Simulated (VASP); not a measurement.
# Na4B in VASP: a series of runs

Runs on Na4B. Level: PBEsol. Tasks: single point.

Program: VASP 6.6.1. These are calculated values, not measurements. Logs are shortened: lines on timing, memory, paths and dates and some standing lists are left out, and cuts for length are marked.

## 1. The cell of the first run

The cell holds a slab with vacuum, 5 atoms: a = 3.720 Å, b = 3.720 Å, c = 28.093 Å, α = 90.00°, β = 90.00°, γ = 120.00°.

## 2. Single point, PBEsol

The input, INCAR:

```
  ALGO = Normal
  DIPOL = 0.5 0.5 0.510
  EDIFF = 1E-7
  ENCUT = 520
  GGA = PS
  IDIPOL = 3
  ISIF = 2
  ISMEAR = 0
  LASPH = T
  LCHARG = F
  LDIPOL = T
  LREAL = F
  LWAVE = F
  NBANDS = 24
  NELM = 100
  PREC = Accurate
  SIGMA = 0.1
```

The input, KPOINTS:

```
k-points
0
Gamma
  9 9 1
```

The input, POSCAR:

```
Na4B
1.0
    3.7196409407      0.0000000000      0.0000000000
   -1.8598204703      3.2213035476      0.0000000000
    0.0000000000      0.0000000000     28.0925764669
Na B
4 1
Direct
    0.6666666667      0.3333333333      0.3025710373
    0.3333333333      0.6666666666      0.4104592840
    0.6666666667      0.3333333333      0.5183475307
    0.3333333333      0.6666666666      0.6262357775
    0.3333333333      1.1666666666      0.6916107292
```

Potentials or basis: VASP PAW PBE potentials, release 64 (Na_pv, B).

On the command line:

```bash
$ cat potpaw_PBE.64/Na_pv/POTCAR potpaw_PBE.64/B/POTCAR > POTCAR
$ mpirun -np 1 vasp_std > vasp.out
```

OUTCAR:

```text
EDIFF = 1E-7
   ENCUT = 520
   GGA = PS
   ISIF = 2
   ISMEAR = 0
   LASPH = T
   LREAL = F
   NELM = 100
   PREC = Accurate

 ion  position               nearest neighbor table
   1  0.667  0.333  0.303-
   2  0.333  0.667  0.410-
   3  0.667  0.333  0.518-
   4  0.333  0.667  0.626-
   5  0.333  0.167  0.692-

  LATTYP: Found a hexagonal cell.
 ALAT       =     3.7196409407
 C/A-ratio  =     7.5524968444

  Lattice vectors:

 A1 = (   3.7196409407,   0.0000000000,   0.0000000000)
 A2 = (  -1.8598204703,   3.2213035476,   0.0000000000)
 A3 = (   0.0000000000,   0.0000000000,  28.0925764669)

Analysis of symmetry for initial positions (statically):
=====================================================================
 Subroutine PRICEL returns:
 Original cell was already a primitive cell.

 Routine SETGRP: Setting up the symmetry group for a
 hexagonal supercell.

 Subroutine GETGRP returns: Found  2 space group operations
 (whereof  2 operations were pure point group operations)
 out of a pool of 24 trial point group operations.

The static configuration has the point symmetry C_1h.

Analysis of symmetry for dynamics (positions and initial velocities):
=====================================================================
 Subroutine PRICEL returns:
 Original cell was already a primitive cell.

 Routine SETGRP: Setting up the symmetry group for a
 hexagonal supercell.

 Subroutine GETGRP returns: Found  2 space group operations
 (whereof  2 operations were pure point group operations)
 out of a pool of 24 trial point group operations.

The dynamic configuration has the point symmetry C_1h.

 Subroutine INISYM returns: Found  2 space group operations
 (whereof  2 operations are pure point group operations),
 and found     1 'primitive' translations

----------------------------------------------------------------------------------------

                                     Primitive cell

  volume of cell :     336.6079

  direct lattice vectors                    reciprocal lattice vectors
     3.719640941  0.000000000  0.000000000     0.268843153  0.155216667  0.000000000
    -1.859820470  3.221303548  0.000000000     0.000000000  0.310433334  0.000000000
     0.000000000  0.000000000 28.092576467     0.000000000  0.000000000  0.035596593

  length of vectors
     3.719640941  3.719640941 28.092576467     0.310433334  0.310433334  0.035596593

  position of ions in fractional coordinates (direct lattice)
     0.666666667  0.333333333  0.302571037
     0.333333333  0.666666667  0.410459284
     0.666666667  0.333333333  0.518347531
     0.333333333  0.666666667  0.626235777
     0.333333333  0.166666667  0.691610729

  ion indices of the primitive-cell ions
   primitive index   ion index
                 1           1
                 2           2
                 3           3
                 4           4
                 5           5

----------------------------------------------------------------------------------------

 KPOINTS: k-points

Automatic generation of k-mesh.
 Grid dimensions read from file:
 generate k-points for:    9    9    1

 Generating k-lattice:

  Cartesian coordinates                     Fractional coordinates (reciprocal lattice)
     0.029871461  0.017246296  0.000000000     0.111111111  0.000000000  0.000000000
     0.000000000  0.034492593  0.000000000     0.000000000  0.111111111  0.000000000
     0.000000000  0.000000000  0.035596593     0.000000000  0.000000000  1.000000000

  Length of vectors
     0.034492593  0.034492593  0.035596593

  Shift w.r.t. Gamma in fractional coordinates (k-lattice)
     0.000000000  0.000000000  0.000000000

 Subroutine IBZKPT returns following result:
 ===========================================

 Found     25 irreducible k-points:

 Following reciprocal coordinates:
            Coordinates               Weight
  0.000000  0.000000  0.000000      1.000000
  0.111111  0.000000  0.000000      2.000000
  0.000000  0.111111  0.000000      4.000000
  0.222222  0.000000  0.000000      2.000000
  0.000000  0.222222  0.000000      4.000000
  0.333333  0.000000  0.000000      2.000000
[... 16 lines left out ...]
 -0.222222 -0.444444  0.000000      4.000000
  0.444444  0.333333  0.000000      4.000000
   k-points           NKPTS =     25   k-points in BZ     NKDIM =     25   number of bands    NBANDS=     24
   number of dos      NEDOS =    301   number of ions     NIONS =      5
   total plane-waves  NPLWV = 164640
   dimension x,y,z NGX =    28 NGY =   28 NGZ =  210
   dimension x,y,z NGXF=    56 NGYF=   56 NGZF=  420
   ions per type =               4   1
   NGX,Y,Z   is equivalent  to a cutoff of  12.51, 12.51, 12.43 a.u.
   NGXF,Y,Z  is equivalent  to a cutoff of  25.03, 25.03, 24.85 a.u.
 SYSTEM =  unknown system
   PREC   = accura    normal or accurate (medium, high low for compatibility)
   ISTART =      0    job   : 0-new  1-cont  2-samecut
   ICHARG =      2    charge: 1-file 2-atom 10-const
   ISPIN  =      1    spin polarized calculation?
   LNONCOLLINEAR =      F non collinear calculations
   LSORBIT =      F    spin-orbit coupling
   LASPH  =      T    aspherical Exc in radial PAW
   ENCUT  =  520.0 eV  38.22 Ry    6.18 a.u.   6.92  6.92 52.23*2*pi/ulx,y,z
   NELM   =    100;   NELMIN=  2; NELMDL= -5     # of ELM steps
   EDIFF  = 0.1E-06   stopping-criterion for ELM
   LREAL  =      F    real-space projection
   EDIFFG = 0.1E-05   stopping-criterion for IOM
   NSW    =      0    number of steps for IOM
   IBRION =     -1    ionic relax: 0-MD 1-quasi-New 2-CG
   NFREE  =      0    steps in history (QN), initial steepest desc. (CG)
   ISIF   =      2    stress and relaxation
   ISYM   =      2    0-nonsym 1-usesym 2-fastsym
   POTIM  = 0.5000    time-step for ionic-motion
   TEBEG  =    0.0;   TEEND  =   0.0 temperature during run
   PSTRESS=    0.0 pullay stress
   NELECT =      31.0000    total number of electrons
   NUPDOWN=      -1.0000    fix difference up-down
   EMIN   =  10.00;   EMAX   =-10.00  energy-range for DOS
   EFERMI =   0.00;   METHOD = LEGACY
   ISMEAR =     0;   SIGMA  =   0.10  broadening in eV -4-tet -1-fermi 0-gaus
   EFERMI_NEDOS =   21; number of points for ismear=-14 and -15
   IALGO  =     38    algorithm
   IMIX   =      4    mixing-type and parameters
     AMIX     =   0.40;   BMIX     =  1.00
     AMIX_MAG =   1.60;   BMIX_MAG =  1.00
  volume/ion in A,a.u.               =      67.32       454.31
  Fermi-wavevector in a.u.,A,eV,Ry     =   0.739300  1.397074  7.436459  0.546564
  Thomas-Fermi vector in A             =   1.833430
   LORBIT       =      0    0 simple, 1 ext, 2 COOP (PROOUT), +10 PAW based schemes
   GGA     = PS    functional components
   LHFCALC =     F    Hartree Fock is set to
   AEXX    =    0.0000 exact exchange contribution
   IVDW    =     0    specifies the selected vdW correction
   LEPSILON=     F    determine dielectric tensor
   LRPA    =     F    only Hartree local field effects (RPA)
 non-spin polarized calculation
 Gauss-broadening in eV      SIGMA  =   0.10
  energy-cutoff  :      520.00
  volume of cell :      336.61
 maximum number of plane-waves:      9103
   NGX = 13   NGY = 13   NGZ =105

 number of electron      30.9999982 magnetization

 dipolmoment           0.000000      0.000000      0.134766 electrons x Angstroem

 Free energy of the ion-electron system (eV)
  ---------------------------------------------------
  ext. energy  EPLUGINS =         0.00000000
  ---------------------------------------------------
  free energy    TOTEN  =        -7.38781565 eV

  energy without entropy =       -7.37245162  energy(sigma->0) =       -7.38013364

 E-fermi :  -1.9333     XC(G=0):  -3.7629

 val. band max:       -1.9424668871   @ k =   0.2222   0.2222   0.0000
 cond. band min:      -1.8640000009   @ k =   0.0000   0.3333   0.0000
 fundamental gap:      0.0784668862
 Fermi energy:        -1.9333316691

 k-point     1 :       0.0000    0.0000    0.0000
  band No.  band energies     occupation
      1     -26.8913      2.00000
      2     -26.8583      2.00000
      3     -26.8583      2.00000
      4     -26.7458      2.00000
      5     -26.7281      2.00000
      6     -26.7281      2.00000
[... 16 lines left out ...]
     23       2.1273      0.00000
     24       3.0072      0.00000

 k-point     2 :       0.1111    0.0000    0.0000
  band No.  band energies     occupation
      1     -26.8908      2.00000
      2     -26.8617      2.00000
      3     -26.8591      2.00000
      4     -26.7450      2.00000
      5     -26.7318      2.00000
      6     -26.7289      2.00000
[... 16 lines left out ...]
     23       2.3049      0.00000
     24       3.1668      0.00000

 k-point     3 :       0.0000    0.1111    0.0000
  band No.  band energies     occupation
      1     -26.8908      2.00000
      2     -26.8617      2.00000
      3     -26.8591      2.00000
      4     -26.7450      2.00000
      5     -26.7318      2.00000
      6     -26.7290      2.00000
[... 16 lines left out ...]
     23       2.3008      0.00000
     24       3.1679      0.00000

 k-point     4 :       0.2222    0.0000    0.0000
  band No.  band energies     occupation
      1     -26.8896      2.00000
      2     -26.8702      2.00000
      3     -26.8612      2.00000
      4     -26.7438      2.00000
      5     -26.7398      2.00000
      6     -26.7310      2.00000
[... 16 lines left out ...]
     23       2.7784      0.00000
     24       3.5628      0.00000

 k-point     5 :       0.0000    0.2222    0.0000
  band No.  band energies     occupation
      1     -26.8896      2.00000
      2     -26.8702      2.00000
      3     -26.8612      2.00000
      4     -26.7438      2.00000
      5     -26.7398      2.00000
      6     -26.7311      2.00000
[... 16 lines left out ...]
     23       2.7851      0.00000
     24       3.5543      0.00000

 k-point     6 :       0.3333    0.0000    0.0000
  band No.  band energies     occupation
      1     -26.8882      2.00000
      2     -26.8798      2.00000
      3     -26.8635      2.00000
      4     -26.7506      2.00000
      5     -26.7429      2.00000
      6     -26.7345      2.00000
[... 16 lines left out ...]
     23       1.9795      0.00000
     24       2.7269      0.00000
[... 379 lines left out ...]
 k-point    21 :      -0.2222    0.4444    0.0000
  band No.  band energies     occupation
      1     -26.8876      2.00000
      2     -26.8803      2.00000
      3     -26.8683      2.00000
      4     -26.7509      2.00000
      5     -26.7427      2.00000
      6     -26.7390      2.00000
[... 16 lines left out ...]
     23       2.2195      0.00000
     24       2.5752      0.00000

 k-point    22 :       0.3333    0.2222    0.0000
  band No.  band energies     occupation
      1     -26.8869      2.00000
      2     -26.8826      2.00000
      3     -26.8720      2.00000
      4     -26.7531      2.00000
      5     -26.7442      2.00000
      6     -26.7420      2.00000
[... 16 lines left out ...]
     23       1.6024      0.00000
     24       1.9449      0.00000

 k-point    23 :      -0.2222   -0.4444    0.0000
  band No.  band energies     occupation
      1     -26.8869      2.00000
      2     -26.8825      2.00000
      3     -26.8720      2.00000
      4     -26.7531      2.00000
      5     -26.7443      2.00000
      6     -26.7420      2.00000
[... 16 lines left out ...]
     23       1.5872      0.00000
     24       1.8710      0.00000

 k-point    24 :       0.4444    0.3333    0.0000
  band No.  band energies     occupation
      1     -26.8869      2.00000
      2     -26.8825      2.00000
      3     -26.8720      2.00000
      4     -26.7531      2.00000
      5     -26.7442      2.00000
      6     -26.7420      2.00000
[... 16 lines left out ...]
     23       1.5708      0.00000
     24       1.9357      0.00000

 [... further k-points ...]

------------------------ aborting loop because EDIFF is reached ----------------------------------------

 vacuum level on the upper side and lower side of the slab       (xc-potential included)         0.928        -1.089

  FORCE on cell =-STRESS in cart. coord.  units (eV):
  Direction    XX          YY          ZZ          XY          YZ          ZX
  --------------------------------------------------------------------------------------
  -------------------------------------------------------------------------------------
  Total       -1.7926633     -1.1118605      0.0119520     -0.5895926     -0.0001269     -0.0002197
  in kB       -8.5326724     -5.2922046      0.0568887     -2.8063274     -0.0006039     -0.0010459
  external PRESSURE =      -4.5893294 kB  Pullay stress =       0.0000000 kB

 VOLUME and BASIS-vectors are now :
 -----------------------------------------------------------------------------
  energy-cutoff  :      520.00
  volume of cell :      336.61
      direct lattice vectors                 reciprocal lattice vectors
     3.719640941  0.000000000  0.000000000     0.268843153  0.155216667  0.000000000
    -1.859820470  3.221303548  0.000000000     0.000000000  0.310433334  0.000000000
     0.000000000  0.000000000 28.092576467     0.000000000  0.000000000  0.035596593

 POSITION                                       TOTAL-FORCE (eV/Angst)
 -----------------------------------------------------------------------------------
      1.85982      1.07377      8.50000        -0.000016     -0.000009      0.012408
      0.00000      2.14754     11.53086         0.000011      0.000007     -0.018121
      1.85982      1.07377     14.56172        -0.000039     -0.000022     -0.001025
      0.00000      2.14754     17.59258         0.000241      0.000139      0.001321
      0.92991      0.53688     19.42913        -0.000198     -0.000114      0.005417
 -----------------------------------------------------------------------------------
    total drift:                               -0.000032     -0.000018      0.000049

  FREE ENERGIE OF THE ION-ELECTRON SYSTEM (eV)
  ---------------------------------------------------
  free  energy   TOTEN  =        -7.3878156517 eV

  energy  without entropy=       -7.3724516241  energy(sigma->0) =       -7.38013364

 vacuum level on the upper side and lower side of the slab         2.955         0.895
```

Run time: 10 min. Hardware: 1 thread of AMD EPYC, shared host; peak memory 0.48 GiB.

What came out:

| Quantity | Value |
| --- | --- |
| Free energy | -7.3878 eV |
| Largest force | 0.018 eV/Å |
| Band gap on the k mesh | zero (an odd number of electrons rules out a gap without spin polarisation) |

Forces on the atoms (eV/Å):
```
Na   0.000  0.000  0.012
Na   0.000  0.000 -0.018
Na   0.000  0.000 -0.001
Na   0.000  0.000  0.001
B    0.000  0.000  0.005
```

Caveat: the PAW data sets were made with another functional, which shifts forces and pressure a little.

(Continued in part 2 of 2.)

The gap in the log of VASP goes by the Fermi energy; the results here count the filled bands.